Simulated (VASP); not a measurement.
# Si27BC28 (a cell with a defect) in VASP: notebook, part 2 of 2

VASP 6.6.1. The steps go on from the part before.

**3. Single point, HSE06, collinear spin, ferromagnetic start**

File POSCAR:

```
Si27BC28                                
1.0
    1.5465940000      8.0363460000      0.0000000000
   -7.7329770000     -2.6787820000      0.0000000000
    0.0000000000      0.0000000000     10.1265810000
  B               Si              C             
     1    27    28
Direct
     0.3328612610009544    0.6675761160413304    0.9371506067005319
     0.1912756984208441    0.2432153333793935    0.9378422655892953
     0.6145634087927598    0.5248372180091270    0.9378290280462737
     0.0518415227937222    0.8092448443327002    0.9377802758549242
     0.4754691634096326    0.0902319134603516    0.9376802584883774
     0.9102295118137891    0.3858336512899718    0.9378342748339309
     0.7571421428744041    0.9485464719611548    0.9378437697466709
     0.5235031556874448    0.9041902025538346    0.4380153639523489
     0.3807060885240146    0.4764525772063267    0.4380074134832493
     0.8077488213129055    0.7617254953927712    0.4377477950026633
     0.2381687487814109    0.0459514318104951    0.4376559371978529
     0.6666666829491336    0.3332894809916299    0.4377685303811661
     0.0958046646612994    0.6192735986874298    0.4379154499334788
     0.9540280232241158    0.1921423652936839    0.4376861839667899
     0.2866673484165492    0.8538686563002048    0.6914538698149991
     0.1461726030483962    0.4324664147061915    0.6914471300802585
     0.5674246280695161    0.7131545672172116    0.6916193390481247
     0.0000216337547498    0.9997853361387767    0.6879370246927936
     0.4283672138482761    0.2850273121337827    0.6879394033713450
     0.8569241303750452    0.5715233846142665    0.6879625727426835
     0.7149040849000038    0.1429306982551246    0.6879552441315415
     0.2867591720283700    0.8546559145990448    0.1836279222410540
     0.1455563001778154    0.4319852426082416    0.1836921006361113
     0.5682340807392467    0.7135208649378085    0.1836997423396146
     0.0001168226979493    0.0000112950967818    0.1873936002169320
     0.4281156140361079    0.2848645495978701    0.1877455112628997
     0.8569797731633576    0.5721132530352980    0.1877355621110096
     0.7153567766454881    0.1432365319208530    0.1877510548928160
     0.3332045686236608    0.6667951477868652    0.7628318029621440
     0.1904414588716104    0.2379576686884693    0.7497787457465322
     0.6184795193196260    0.5232329273717721    0.7498666356164312
     0.0475054625965170    0.8095687907694168    0.7498133834992005
     0.4767279668516515    0.0953014843602596    0.7497481024528329
     0.9048092975963123    0.3814670576539229    0.7498900979766584
     0.7619029446107979    0.9523663339977613    0.7499139158274399
     0.5241871336727451    0.9049066644214188    0.2497600207235677
     0.3809089516751746    0.4759793149433816    0.2497231939871561
     0.8074282668701894    0.7619024085488990    0.2487510908322636
     0.2382861128662994    0.0454177073418163    0.2486477629859082
     0.6667907394401870    0.3333748027640809    0.2497128258603019
     0.0953498596165552    0.6192403279035541    0.2496621894469301
     0.9547869293474393    0.1927763449900040    0.2486537293326725
     0.2860863719224181    0.8561430008329366    0.5021447558545060
     0.1439022337760231    0.4299091031061604    0.5021102781711505
     0.5700034439981386    0.7138538524008436    0.5022541534776019
     0.9999563623039176    0.9999369149047230    0.4998713103160444
     0.4281464112457835    0.2851060938902957    0.5001099389055443
     0.8569535894531812    0.5717453873291978    0.5000932177370241
     0.7148318053782682    0.1429484283338207    0.5001215707184016
     0.2899031106480449    0.8440488379751362    0.9957615934371832
     0.1559941610934738    0.4449579749107963    0.9959873827387108
     0.5553793451838746    0.7104191017989175    0.9960434075423523
     0.0003204901589329    0.9999542255387511    0.9999811640554165
     0.4277339314022805    0.2825644982922754    0.0003963281886681
     0.8556540096289045    0.5726638288976083    0.0003705996553282
     0.7175933157006809    0.1446610786752645    0.0003843211922372
```

File INCAR.step1:

```
SYSTEM = Si27BC28
PREC = Normal ; ENCUT = 400
EDIFF = 1E-5 ; ISMEAR = 0
SIGMA = 0.01 ; LREAL = Auto
LASPH = .True. ; NELM = 150
ALGO = Normal ; ISIF = 2
LWAVE = .True. ; LCHARG = .False.
ISPIN = 2 ; MAGMOM = 0.2 0 0 0 0 0 0 0 0 0 0 0 0 0 0 0 0 0 0 0 0 0 0 0 0 0 0 0 0.2 0 0 0 0 0 0 0 0 0 0 0 0 0 0 0 0 0 0 0 0 0.2 0.2 0.2 0 0 0 0
LORBIT = 11 ; AMIX = 0.2
BMIX = 1E-4 ; AMIX_MAG = 0.8
BMIX_MAG = 1E-4 ; ICORELEVEL = 1
GGA = PE
```

File INCAR.step2:

```
SYSTEM = Si27BC28
PREC = Normal ; ENCUT = 400
EDIFF = 1E-7 ; ISMEAR = 0
SIGMA = 0.01 ; LREAL = Auto
LASPH = .True. ; NELM = 150
ALGO = Normal ; ISIF = 2
LWAVE = .False. ; LCHARG = .False.
ISPIN = 2 ; MAGMOM = 0.2 0 0 0 0 0 0 0 0 0 0 0 0 0 0 0 0 0 0 0 0 0 0 0 0 0 0 0 0.2 0 0 0 0 0 0 0 0 0 0 0 0 0 0 0 0 0 0 0 0 0.2 0.2 0.2 0 0 0 0
LORBIT = 11 ; GGA = PE
LHFCALC = .True. ; HFSCREEN = 0.2
PRECFOCK = Fast ; AMIX = 0.2
BMIX = 1E-4 ; AMIX_MAG = 0.8
BMIX_MAG = 1E-4 ; ICORELEVEL = 1
ISTART = 1
```

File KPOINTS:

```
Automatic mesh
0
Gamma
  1 1 1
  0 0 0
```

Potentials or basis: VASP PAW PBE potentials, release 64 (B, Si, C).

Run with:

```sh
> cat potpaw_PBE.64/B/POTCAR potpaw_PBE.64/Si/POTCAR potpaw_PBE.64/C/POTCAR > POTCAR
> cp INCAR.step1 INCAR
> mpirun -np 8 vasp_gam > vasp.out
> cp INCAR.step2 INCAR
> mpirun -np 8 vasp_gam > vasp.out
```

OUTCAR:

```text
SYSTEM = Si27BC28
   PREC = Normal
   ENCUT = 400
   EDIFF = 1E-7
   ISMEAR = 0
   LREAL = Auto
   LASPH = .True.
   NELM = 150
   ISIF = 2
   ISPIN = 2
   LORBIT = 11
   GGA = PE
   LHFCALC = .True.
   HFSCREEN = 0.2
   PRECFOCK = Fast
   AMIX = 0.2
   AMIX_MAG = 0.8
   ISTART = 1

 ion  position               nearest neighbor table
   1  0.333  0.668  0.937-  50 1.75  29 1.77  51 1.77  52 1.78
   2  0.191  0.243  0.938-  54 1.90  30 1.90  51 1.91  53 1.92  23 3.05   3 3.05  16 3.05   6 3.06
                            26 3.10  19 3.10  25 3.11  18 3.12   4 3.14   7 3.14   5 3.14
[... 719 lines left out ...]
     -6.17769     -1.75117      9.49651        -0.167803     -0.168719     -0.181673
      0.03760      3.57932      9.49550        -0.183826     -0.161768     -0.187175
     -1.57589      6.28136      9.49705        -0.195831     -0.203499     -0.204274
[... 48 lines left out ...]
     -3.10505      5.34229      0.00375         0.161769      0.157446      0.146261
     -0.00884      5.37931      0.00389         0.134405      0.147734      0.159299
 -----------------------------------------------------------------------------------
    total drift:                                0.009836      0.009161      0.095792

  FREE ENERGIE OF THE ION-ELECTRON SYSTEM (eV)
  ---------------------------------------------------
  free  energy   TOTEN  =      -490.0663430553 eV

  energy  without entropy=     -490.0663430553  energy(sigma->0) =     -490.06634306

 total charge

# of ion       s       p       d       tot
------------------------------------------
    1        0.626   1.084   0.000   1.709
    2        0.722   0.957   0.000   1.679
    3        0.722   0.957   0.000   1.679
    4        0.723   0.955   0.000   1.677
    5        0.722   0.956   0.000   1.678
    6        0.722   0.955   0.000   1.677
[... 48 lines left out ...]
   55        0.839   1.676   0.000   2.516
   56        0.840   1.676   0.000   2.515
--------------------------------------------------
tot         43.579  74.092   0.000 117.670

 magnetization (x)

# of ion       s       p       d       tot
------------------------------------------
    1       -0.002   0.011   0.000   0.009
    2       -0.002  -0.001   0.000  -0.003
    3       -0.002  -0.000   0.000  -0.002
    4       -0.002   0.003   0.000   0.001
    5       -0.002   0.003   0.000   0.000
    6       -0.002   0.003   0.000   0.001
[... 48 lines left out ...]
   55        0.002   0.039   0.000   0.041
   56        0.002   0.042   0.000   0.044
--------------------------------------------------
tot         -0.005   0.620   0.000   0.616
```

OUTCAR.step1:

```text
SYSTEM = Si27BC28
   PREC = Normal
   ENCUT = 400
   EDIFF = 1E-5
   ISMEAR = 0
   LREAL = Auto
   LASPH = .True.
   NELM = 150
   ISIF = 2
   ISPIN = 2
[... 842 lines left out ...]
--------------------------------------------------
tot         43.258  73.782   0.000 117.040

 magnetization (x)

# of ion       s       p       d       tot
------------------------------------------
    1       -0.001   0.010   0.000   0.009
    2       -0.001   0.000   0.000  -0.001
    3       -0.001   0.001   0.000  -0.000
    4       -0.001   0.003   0.000   0.002
    5       -0.001   0.003   0.000   0.002
    6       -0.001   0.003   0.000   0.002
[... 48 lines left out ...]
   55        0.001   0.030   0.000   0.031
   56        0.001   0.032   0.000   0.033
--------------------------------------------------
tot          0.005   0.588   0.000   0.594
```

Wall time 2 min (8 MPI ranks of Intel Xeon 6975P-C (Granite Rapids), shared host); peak memory 0.38 GiB.

What came out:

| Quantity | Value |
| --- | --- |
| Free energy | -490.0663 eV |
| Largest force | 0.711 eV/Å |
| Band gap on the k mesh | 0.57 eV, direct |
| Net moment | 1.00 μB per cell |
| Site moments | B +0.01; Si -0.00, +0.00; C +0.03, +0.02, +0.01, +0.05, +0.06, +0.04 μB |
| Valence electrons inside the program's atomic spheres | B 1.71; Si 1.68, 1.69; C 2.48, 2.53, 2.52, 2.47, 2.50 |

Forces in eV/Å, atoms in the order of the input:
```
B   -0.390 -0.381 -0.456
Si  -0.144 -0.148 -0.162
Si  -0.118 -0.161 -0.171
Si  -0.168 -0.169 -0.182
Si  -0.184 -0.162 -0.187
Si  -0.196 -0.203 -0.204
Si  -0.168 -0.140 -0.180
Si   0.035  0.036  0.020
Si   0.058  0.037  0.016
Si   0.029  0.038  0.040
Si   0.039  0.033  0.046
Si   0.034  0.022  0.037
Si   0.017  0.028  0.026
Si   0.042  0.035  0.040
Si   0.072  0.079 -0.205
Si   0.133  0.099 -0.215
Si   0.113  0.097 -0.238
Si   0.065  0.082 -0.198
Si   0.096  0.058 -0.210
Si   0.051  0.058 -0.209
Si   0.079  0.081 -0.214
Si  -0.010 -0.036 -0.018
Si  -0.075 -0.030 -0.008
Si  -0.050 -0.086  0.006
Si  -0.047 -0.031 -0.026
Si  -0.021 -0.044 -0.040
Si  -0.041 -0.037 -0.034
Si  -0.040 -0.036 -0.026
C   -0.076 -0.059  0.129
C   -0.041 -0.037  0.116
C   -0.047 -0.026  0.115
C   -0.017 -0.057  0.137
C   -0.065 -0.008  0.138
C   -0.068 -0.031  0.141
C   -0.061 -0.057  0.135
C    0.020  0.029 -0.003
C    0.004  0.027  0.006
C    0.010  0.026 -0.003
C    0.002 -0.007 -0.004
C    0.010  0.017  0.003
C    0.016  0.009  0.007
C    0.036  0.002  0.007
C   -0.045 -0.045  0.073
C   -0.034 -0.052  0.102
C   -0.045 -0.019  0.091
C   -0.036 -0.036  0.087
C   -0.035 -0.014  0.074
C   -0.029 -0.033  0.088
C   -0.058 -0.023  0.082
C    0.140  0.130  0.234
C    0.382  0.194  0.292
C    0.223  0.361  0.306
C    0.152  0.129  0.157
C    0.155  0.156  0.137
C    0.162  0.157  0.146
C    0.134  0.148  0.159
```

Core levels (eV, on the scale of the bands):
| atom | levels |
| --- | --- |
| 1 B | 1s -165.4 |
| 2 Si | 1s -1772.1, 2s -125.8, 2p -81.8 |
| 3 Si | 1s -1772.1, 2s -125.8, 2p -81.8 |
| 4 Si | 1s -1772.1, 2s -125.8, 2p -81.8 |
| 5 Si | 1s -1772.1, 2s -125.8, 2p -81.8 |
| 6 Si | 1s -1772.1, 2s -125.8, 2p -81.9 |

Caveat: the PAW data sets were made with another functional, which shifts forces and pressure a little.
